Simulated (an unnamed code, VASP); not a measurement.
**Cross-check of NaF (Villiaumite) between VASP and the unnamed code**

One calculation is typed for both programs; each brings its own data sets. How far apart do they land? The cell is taken from a series of runs on this material, whose earlier steps may have relaxed, scaled, displaced or heated it; both programs get it as it stands.

Main program and level: unnamed code; plane waves, with VASP 6.6.1 beside it; PBEsol.

### 1. The structure

Symmetry: Fm-3m, No. 225, cubic system. Conventional cell: a = 4.628 Å, b = 4.628 Å, c = 4.628 Å, α = 90.00°, β = 90.00°, γ = 90.00°. Na has 6 F at 2.31 Å nearest. Nearest to F lie 6 Na at 2.31 Å. Farther neighbours and most contacts between anions are not listed.

Coordinates:

```cif
data_structure
_symmetry_space_group_name_H-M 'Fm-3m'
_symmetry_Int_Tables_number 225
_cell_length_a 4.6280
_cell_length_b 4.6280
_cell_length_c 4.6280
_cell_angle_alpha 90.000
_cell_angle_beta 90.000
_cell_angle_gamma 90.000
_cell_volume 99.12
loop_
_atom_site_label
_atom_site_type_symbol
_atom_site_symmetry_multiplicity
_atom_site_Wyckoff_symbol
_atom_site_fract_x
_atom_site_fract_y
_atom_site_fract_z
_atom_site_occupancy
Na1 Na 4 a 0.00000 0.00000 0.00000 1
F1 F 4 b 0.50000 0.00000 0.00000 1
```

### 2. VASP: single point, PBEsol

A single point takes one fixed geometry, so differences don't come from the geometry; what else differs is listed under the comparison.

Lines of VASP's logs that name or quote its potential files are left out.

INCAR

```
SYSTEM = NaF
  PREC = Accurate
  ENCUT = 520
  EDIFF = 1E-7
  ISMEAR = 0
  SIGMA = 0.01
  LREAL = .FALSE.
  LASPH = .TRUE.
  NELM = 100
  ALGO = Normal
  ISIF = 2
  LWAVE = .FALSE.
  LCHARG = .TRUE.
  GGA = PS
  LELF = .TRUE.
  LVHAR = .TRUE.
  NBANDS = 14
```

POSCAR

```
NaF
1.0
    0.0000000000      2.3139798664      2.3139798664
    2.3139798664      0.0000000000      2.3139798664
    2.3139798664      2.3139798664      0.0000000000
Na F
1 1
Direct
    0.0000000000      0.0000000000      0.0000000000
    0.5000000000      0.5000000000      0.5000000000
```

KPOINTS

```
Automatic mesh
0
G
  8 8 8
  0 0 0
```

PAW data sets: Na_pv and F (PBE family, release 64).

Run with:

```console
$ mpirun -np 1 vasp_std > vasp.out
```

Numbers of over 12 decimals in the logs are rounded to 6 here.

The log of the run:

```text
[banner, memory and clock lines left out]
POSCAR found type information on POSCAR NaF
 POSCAR found :  2 types and       2 ions
|                                                                             |
|                                                                             |
|     You enforced a specific xc type in the INCAR file but a different       |
|     [... a line on the potential file left out ...]
|     I HOPE YOU KNOW WHAT YOU ARE DOING!                                     |
|                                                                             |

 LDA part: xc-table for (Slater+PW92), standard interpolation
 POSCAR, INCAR and KPOINTS ok, starting setup
 FFT: planning ... GRIDC
 FFT: planning ... GRID_SOFT
 FFT: planning ... GRID
 WAVECAR not read
 entering main loop
N       E                     dE             d eps       ncg     rms          rms(c)
DAV:   1     0.111279005959E+03    0.11128E+03   -0.76264E+03   818   0.123E+03
DAV:   2    -0.381487004188E+01   -0.11509E+03   -0.10594E+03   872   0.347E+02
DAV:   3    -0.949135857320E+01   -0.56765E+01   -0.56658E+01  1052   0.699E+01
DAV:   4    -0.953778943261E+01   -0.46431E-01   -0.46428E-01   890   0.685E+00
DAV:   5    -0.953826406477E+01   -0.47463E-03   -0.47463E-03  1040   0.681E-01    0.491E+00
DAV:   6    -0.878406157333E+01    0.75420E+00   -0.25881E+00   970   0.145E+01    0.180E+00
DAV:   7    -0.876947923363E+01    0.14582E-01   -0.28365E-02   848   0.208E+00    0.103E+00
DAV:   8    -0.876829806616E+01    0.11812E-02   -0.25411E-02   884   0.342E+00    0.150E-01
DAV:   9    -0.876877915716E+01   -0.48109E-03   -0.41466E-03   962   0.623E-01    0.117E-01
DAV:  10    -0.876865726484E+01    0.12189E-03   -0.95561E-04   908   0.356E-01    0.134E-02
DAV:  11    -0.876866002264E+01   -0.27578E-05   -0.41727E-05   956   0.136E-01    0.698E-03
DAV:  12    -0.876866028252E+01   -0.25989E-06   -0.57252E-06   956   0.309E-02    0.282E-03
DAV:  13    -0.876866030347E+01   -0.20942E-07   -0.84915E-07   908   0.854E-03
   1 F= -.87686603E+01 E0= -.87686603E+01  d E =-.476136E-70
```

Hardware: 1 MPI rank of an x86-64 processor (model not recorded), shared host.

OUTCAR, selected parts (step 2):

```text
 ion  position               nearest neighbor table
   1  0.000  0.000  0.000-   2 2.31   2 2.31   2 2.31   2 2.31   2 2.31   2 2.31
   2  0.500  0.500  0.500-   1 2.31   1 2.31   1 2.31   1 2.31   1 2.31   1 2.31

----------------------------------------------------------------------------------------

  volume of cell :      24.7804

  direct lattice vectors                    reciprocal lattice vectors
     0.000000000  2.313979866  2.313979866    -0.216077939  0.216077939  0.216077939
     2.313979866  0.000000000  2.313979866     0.216077939 -0.216077939  0.216077939
     2.313979866  2.313979866  0.000000000     0.216077939  0.216077939 -0.216077939

 Following reciprocal coordinates:
            Coordinates               Weight
  0.000000  0.000000  0.000000      1.000000
  0.125000  0.000000  0.000000      8.000000
  0.250000  0.000000  0.000000      8.000000
  0.375000  0.000000  0.000000      8.000000
  0.500000  0.000000  0.000000      4.000000
  0.125000  0.125000  0.000000      6.000000
  0.250000  0.125000  0.000000     24.000000
  0.375000  0.125000  0.000000     24.000000
  0.500000  0.125000  0.000000     24.000000
 -0.375000  0.125000  0.000000     24.000000
 -0.250000  0.125000  0.000000     24.000000
 -0.125000  0.125000  0.000000     12.000000
  0.250000  0.250000  0.000000      6.000000
  0.375000  0.250000  0.000000     24.000000
  0.500000  0.250000  0.000000     24.000000
 -0.375000  0.250000  0.000000     24.000000
 -0.250000  0.250000  0.000000     12.000000
  0.375000  0.375000  0.000000      6.000000
  0.500000  0.375000  0.000000     24.000000
 -0.375000  0.375000  0.000000     12.000000
  0.500000  0.500000  0.000000      3.000000
  0.375000  0.250000  0.125000     24.000000
  0.500000  0.250000  0.125000     48.000000
 -0.375000  0.250000  0.125000     24.000000
 [... further k-points ...]
   k-points           NKPTS =     29   k-points in BZ     NKDIM =     29   number of bands    NBANDS=     14
   number of dos      NEDOS =    301   number of ions     NIONS =      2
[...]
k-point    11 :      -0.2500    0.1250    0.0000
  band No.  band energies     occupation
      1     -21.6750      2.00000
      2     -20.9472      2.00000
      3     -20.9227      2.00000
      4     -20.3564      2.00000
      5      -3.2771      2.00000
      6      -2.4533      2.00000
      7      -2.3357      2.00000
      8       6.7603      0.00000
      9      12.1718      0.00000
     10      16.3717      0.00000
     11      18.3490      0.00000
     12      19.3953      0.00000
     13      20.6827      0.00000
     14      23.4135      0.00000

 k-point    12 :      -0.1250    0.1250    0.0000
  band No.  band energies     occupation
      1     -21.5367      2.00000
      2     -20.9342      2.00000
      3     -20.9181      2.00000
      4     -20.5472      2.00000
      5      -2.8052      2.00000
      6      -2.3059      2.00000
      7      -2.2447      2.00000
      8       5.3685      0.00000
      9      13.6814      0.00000
     10      16.6707      0.00000
     11      17.5811      0.00000
     12      19.9579      0.00000
     13      21.2385      0.00000
     14      22.9196      0.00000

 k-point    13 :       0.2500    0.2500    0.0000
  band No.  band energies     occupation
      1     -21.5172      2.00000
      2     -20.9449      2.00000
      3     -20.9449      2.00000
      4     -20.5274      2.00000
      5      -3.0881      2.00000
      6      -2.3777      2.00000
      7      -2.3777      2.00000
      8       6.4683      0.00000
      9      12.6595      0.00000
     10      16.8766      0.00000
     11      17.1525      0.00000
     12      17.1525      0.00000
     13      23.3944      0.00000
     14      24.1754      0.00000

 [... further k-points ...]

------------------------ aborting loop because EDIFF is reached ----------------------------------------

  FORCE on cell =-STRESS in cart. coord.  units (eV):
  Direction    XX          YY          ZZ          XY          YZ          ZX
  --------------------------------------------------------------------------------------
  augment    59.07909    59.07909    59.07909    -0.00004    -0.00004    -0.00004
  -------------------------------------------------------------------------------------
  Total        0.0047368      0.0047368      0.0047368     -0.0000000     -0.0000000      0.0000000
  in kB        0.3062547      0.3062547      0.3062547     -0.0000000     -0.0000000      0.0000000
  external PRESSURE =       0.3062547 kB  Pullay stress =       0.0000000 kB

 VOLUME and BASIS-vectors are now :
 -----------------------------------------------------------------------------
  energy-cutoff  :      520.00
  volume of cell :       24.78
      direct lattice vectors                 reciprocal lattice vectors
     0.000000000  2.313979866  2.313979866    -0.216077939  0.216077939  0.216077939
     2.313979866  0.000000000  2.313979866     0.216077939 -0.216077939  0.216077939
     2.313979866  2.313979866  0.000000000     0.216077939  0.216077939 -0.216077939

 POSITION                                       TOTAL-FORCE (eV/Angst)
 -----------------------------------------------------------------------------------
      0.00000      0.00000      0.00000         0.000000      0.000000      0.000000
      2.31398      2.31398      2.31398        -0.000000     -0.000000     -0.000000
 -----------------------------------------------------------------------------------
    total drift:                                0.000000     -0.000000      0.000000

  FREE ENERGIE OF THE ION-ELECTRON SYSTEM (eV)
  ---------------------------------------------------
  free  energy   TOTEN  =        -8.7686603035 eV

  energy  without entropy=       -8.7686603035  energy(sigma->0) =       -8.76866030

[... 11 further parts left out ...]
```

The run ends at a pressure of 0.03 GPa.

### 3. The unnamed code: single point, PBEsol

The unnamed code runs on its default PAW (the set named soft_2) files.

The same cell, functional and mesh now go to the unnamed code, which takes its cutoff from its data sets.

input.yaml

```yaml
crystal:
  lattice:
    - [0.0, 2.3139798664, 2.3139798664]
    - [2.3139798664, 0.0, 2.3139798664]
    - [2.3139798664, 2.3139798664, 0.0]
  atoms:
    - { symbol: Na, position: [0.0, 0.0, 0.0] }
    - { symbol: F, position: [0.5, 0.5, 0.5] }
kpoints:
  mp_grid: { grid: [8, 8, 8] }
  band_path:
    path:
      - [[0.0, 0.0, 0.0], [0.5, 0.0, 0.5], [0.5, 0.25, 0.75], [0.375, 0.375, 0.75], [0.0, 0.0, 0.0], [0.5, 0.5, 0.5], [0.625, 0.25, 0.625], [0.5, 0.25, 0.75], [0.5, 0.5, 0.5], [0.375, 0.375, 0.75]]
      - [[0.625, 0.25, 0.625], [0.5, 0.0, 0.5]]
    npoints: 6
scf:
  occupations: { method: fixed }
  n_extra_bands: 6
hamiltonian:
  xc: pbesol
  pseudopotentials: { kind: paw }
output:
  optics:
    e_range: [0, 14]
    de: 0.025
    sigma: 0.1
    nscf_kmesh: { grid: [12, 12, 12] }
    kdotp_interpolation: "on"
    bands: { spectra_wanted_up_to: 14 }
  write_bands: true
```

Run with:

```console
$ dft run input.yaml --threads 4 --pin off --max-ram 8192MiB --backend cpu --events-out ev --progress --plain --runs-dir out
```

The log of the run:

```text
scf.n_extra_bands = 6 over 8 filled bands (N_el = 16.0): the run solves 14 bands
Engine: dft, aarch64-unknown-linux-gnu
Pseudopotentials: kind: paw
Pseudopotential: Na, paw, valence charge 9, recommended cutoff 420 eV (normal), Na.paw
Pseudopotential: F, paw, valence charge 7, recommended cutoff 420 eV (normal), F.paw
Functional definition: PBEsol
  exchange = pbesol_x
  correlation = pbesol_c
Crystal: 2 atoms, lattice volume = 24.780 Å³
Basis set: ecut = 420 eV, 531 PW (Γ)
Bands: 14, of which v1, the nominal top of the filled ones, is band 8 counted from 1 (7 counted from 0)
Symmetry: 48 space group operations
Space group: Fm-3m (ITA 225), of the structure as read, at distance tolerance 2.9e-5 Å
k-points: 29 of 512
Non-local potential: Na, projectors of the file, l = 0: 3, l = 1: 2, l = 2: 1
Non-local potential: F, projectors of the file, l = 0: 2, l = 1: 2, l = 2: 1
PAW form: soft (Blöchl's): semilocal exchange-correlation on the pseudo side does not see the compensation charge
PAW frozen core: Na, regenerated for the run's functional, and the local potential with it (the file was generated under x = pbe(κ = 0.804, μ = 0.219515), c = pbe(β = 0.066725))
PAW frozen core: F, regenerated for the run's functional, and the local potential with it (the file was generated under x = pbe(κ = 0.804, μ = 0.219515), c = pbe(β = 0.066725))
PAW one-centre angular grid: Na, 110 points (default); XC on 64 Gauss nodes
PAW one-centre angular grid: F, 110 points (default); XC on 64 Gauss nodes
Initial density: superposition of atomic densities (neutral atoms: chi_scale 0, normalization atom), corrected by the library's trained network
Initial wavefunctions: pseudopotential atomic-orbital guess
Functional: x = pbesol(κ = 0.804, μ = 0.123457), c = pbesol(β = 0.046)
SCF iter   1: F=—  HF=-2278.929692 eV  |F-HF|=—  |Δ(HF+E_count)|=         —  Δρ=1.15e-2  dr2=2.00e-2  ethr=1.77e-3  ⟨swp⟩=4.6  Hψ=1870  notcnv=0  defer=110
preconditioner: auto → none  [insulator: Δε(μ)=6.044 eV  Ē_g=28.599 eV  n_scr=8 (ndim 8)  ℏωp=27.9 eV  f_vac=0.108  ε∞_Penn≈2.0]
SCF iter   2: F=—  HF=-2278.923462 eV  |F-HF|=—  |Δ(HF+E_count)|=   6.23e-3  Δρ=4.92e-3  dr2=3.31e-3  ethr=1.25e-4  ⟨swp⟩=2.0  Hψ=801  notcnv=0  defer=114
SCF iter   3: F=—  HF=-2278.922447 eV  |F-HF|=—  |Δ(HF+E_count)|=   1.02e-3  Δρ=4.81e-4  dr2=3.77e-5  ethr=2.07e-5  ⟨swp⟩=2.0  Hψ=504  notcnv=0  defer=114
SCF iter   4: F=—  HF=-2278.922449 eV  |F-HF|=—  |Δ(HF+E_count)|=   1.95e-6  Δρ=1.16e-4  dr2=7.53e-7  ethr=2.35e-7  ⟨swp⟩=2.0  Hψ=593  notcnv=0  defer=80
SCF iter   5: F=—  HF=-2278.922450 eV  |F-HF|=—  |Δ(HF+E_count)|=   1.32e-6  Δρ=5.30e-5  dr2=4.95e-7  ethr=4.71e-9  ⟨swp⟩=2.0  Hψ=563  notcnv=0  defer=44
SCF iter   6: F=—  HF=-2278.922450 eV  |F-HF|=—  |Δ(HF+E_count)|=   9.50e-8  Δρ=9.34e-6  dr2=1.55e-8  ethr=3.10e-9  ⟨swp⟩=2.1  Hψ=452  notcnv=0  defer=44
SCF iter   7: F=—  HF=-2278.922450 eV  |F-HF|=—  |Δ(HF+E_count)|=   2.14e-9  Δρ=1.26e-6  dr2=2.88e-10  ethr=9.68e-11  ⟨swp⟩=2.0  Hψ=452  notcnv=0  defer=44
SCF iter   8: F=-2278.922450 eV  HF=-2278.922450 eV  |F-HF|=1.82e-12  |Δ(HF+E_count)|=  1.55e-11  Δρ=6.73e-8  dr2=7.62e-13  ethr=1.00e-12  ⟨swp⟩=6.1  Hψ=1735  notcnv=0
SCF 1 converged in 8 iterations: F = -2278.922450 eV  dr2 = 7.62e-13
  greatest PAW one-centre occupation: 0.999 electrons in one spin orbital (limit 2), on the Na atom at site 0 (counted from 0), in its partial waves of l = 0
NSCF: frozen V_eff on 62 k-points
NSCF: frozen V_eff on 72 k-points
[...]
output.optics: what the bands over the 16 summed would add to eps1, eps2 and the energy-loss function is held between a lower and an upper bound (7 Lanczos steps). eps1, eps2 and their loss function (loss_summed_bands) are given on every row as the summed bands alone make them. Along an axis, on a row where the two bounds hold the loss function to about 1 % of the greater of itself and 0.5 % of |1/eps|, its cell (loss_completed) is given, with the completed eps1 and eps2 that it is formed of (a cell that is left empty reads nan in the table and null in the record). The two bounds hold it so along every axis on all 561 rows up to 14.000 eV. [rest of the remark cut]
SCF converged after 8 iterations
Free energy (F): -2278.922450 eV
Harris-Foulkes:  -2278.922450 eV  (|F-HF|=1.82e-12)
Internal energy: -2278.922450 eV  (E = F + TS)
E sigma→0 (E₀):  -2278.922450 eV
Fermi energy:    0.955807 eV
--- Per-component energies (eV) ---
  E_band       = -232.552520
  E_kinetic    = 328.478233
  E_local      = -1688.852577  (includes V_loc(G=0)·N_el)
  E_nonlocal   = 189.833850
  E_hartree    = 597.507611
  E_xc         = -118.096932
  E_vxc        = -152.459296  (∫ρ·V_xc dr)
  E_paw        = -447.020418  (= ΣΔE_a)
  E_vpaw       = -104.569961  (= ΣTr[D̂ρ^β])
  E_aug_tail   = 0.001978  (compensation charges beyond the density's cutoff)
  E_ewald      = -1140.871331
  E_core_change = 0.097136  (= ΣΔE_core)
  E_smearing   = -0.000000  (= −TS)
  E_closure    = -0.000000  (closes the sum)
  Σ components = -2278.922450   (vs F -2278.922450, Δ=0.00e0)
--- Band table (eV; the first three rows and the last of 29) ---
  k-point 0: bands = [... 4 lower, -17.8045, 0.9558, 0.9558, 0.9558, 7.1582, 19.8160, 19.8160, 19.8160, ... 2 higher]
  k-point 1: bands = [... 4 lower, -17.5969, 0.6538, 0.9174, 0.9174, 7.7085, 18.0435, 20.0573, 20.0573, ... 2 higher]
  k-point 2: bands = [... 4 lower, -17.3220, 0.0411, 0.8254, 0.8254, 9.0293, 15.9541, 20.5944, 20.5944, ... 2 higher]
  k-point 28: bands = [... 4 lower, -17.3601, 0.0643, 0.0643, 0.3747, 14.0209, 14.0209, 16.1512, 17.7804, ... 2 higher]
```

Elapsed: 2.9 s, on 4 threads of Arm Neoverse V2, shared host; peak memory 0.55 GiB.

### 4. Comparison

Known differences besides the potentials themselves: fixed occupations in the unnamed code, narrow Gaussian smearing in VASP; the data sets hold 16 valence electrons in the unnamed code (on its default PAW (the set named soft_2) files) and 14 in VASP; the cutoff is 420 eV in the unnamed code and 520 eV in VASP; the unnamed code makes its cores anew for this functional, VASP keeps those of its PBE data sets. Total energies have different zeros and are not compared.

Compared:

| quantity | unnamed code | VASP | difference |
| --- | --- | --- | --- |
| gap on the k mesh (eV) | 6.202 | 6.182 | +0.021 |

A gap on the mesh is an upper bound, since the band edges may lie between its points.

### 5. Summary of results

| Property | Result |
| --- | --- |
| difference in gap on the k mesh (single point, PBEsol) | 0.021 eV |

In words: The difference in gap on the k mesh is 0.021 eV (single point, PBEsol), within the 0.08 eV picked in this series as the mark of a large difference. The data sets hold unlike numbers of valence electrons (16 in the unnamed code and 14 in VASP), so part of the differences may come from the potentials. How closely two codes agree says nothing of how well the functional describes the real material.

[Lines on the potential files, build, host, timing and source positions are cut from VASP's logs without a mark.]

[Logs are printed without paths, hosts, clocks, repeated set-up lines and the standing remarks that a program may print on its own settings, such as how far it seeks lower states.]

[Hosts, paths, dates, database ids (printed as entryN), source tags and the programs' standing remarks are cut or masked in the printed files.]

[VASP runs that did not converge can be left out without a line of their own.]
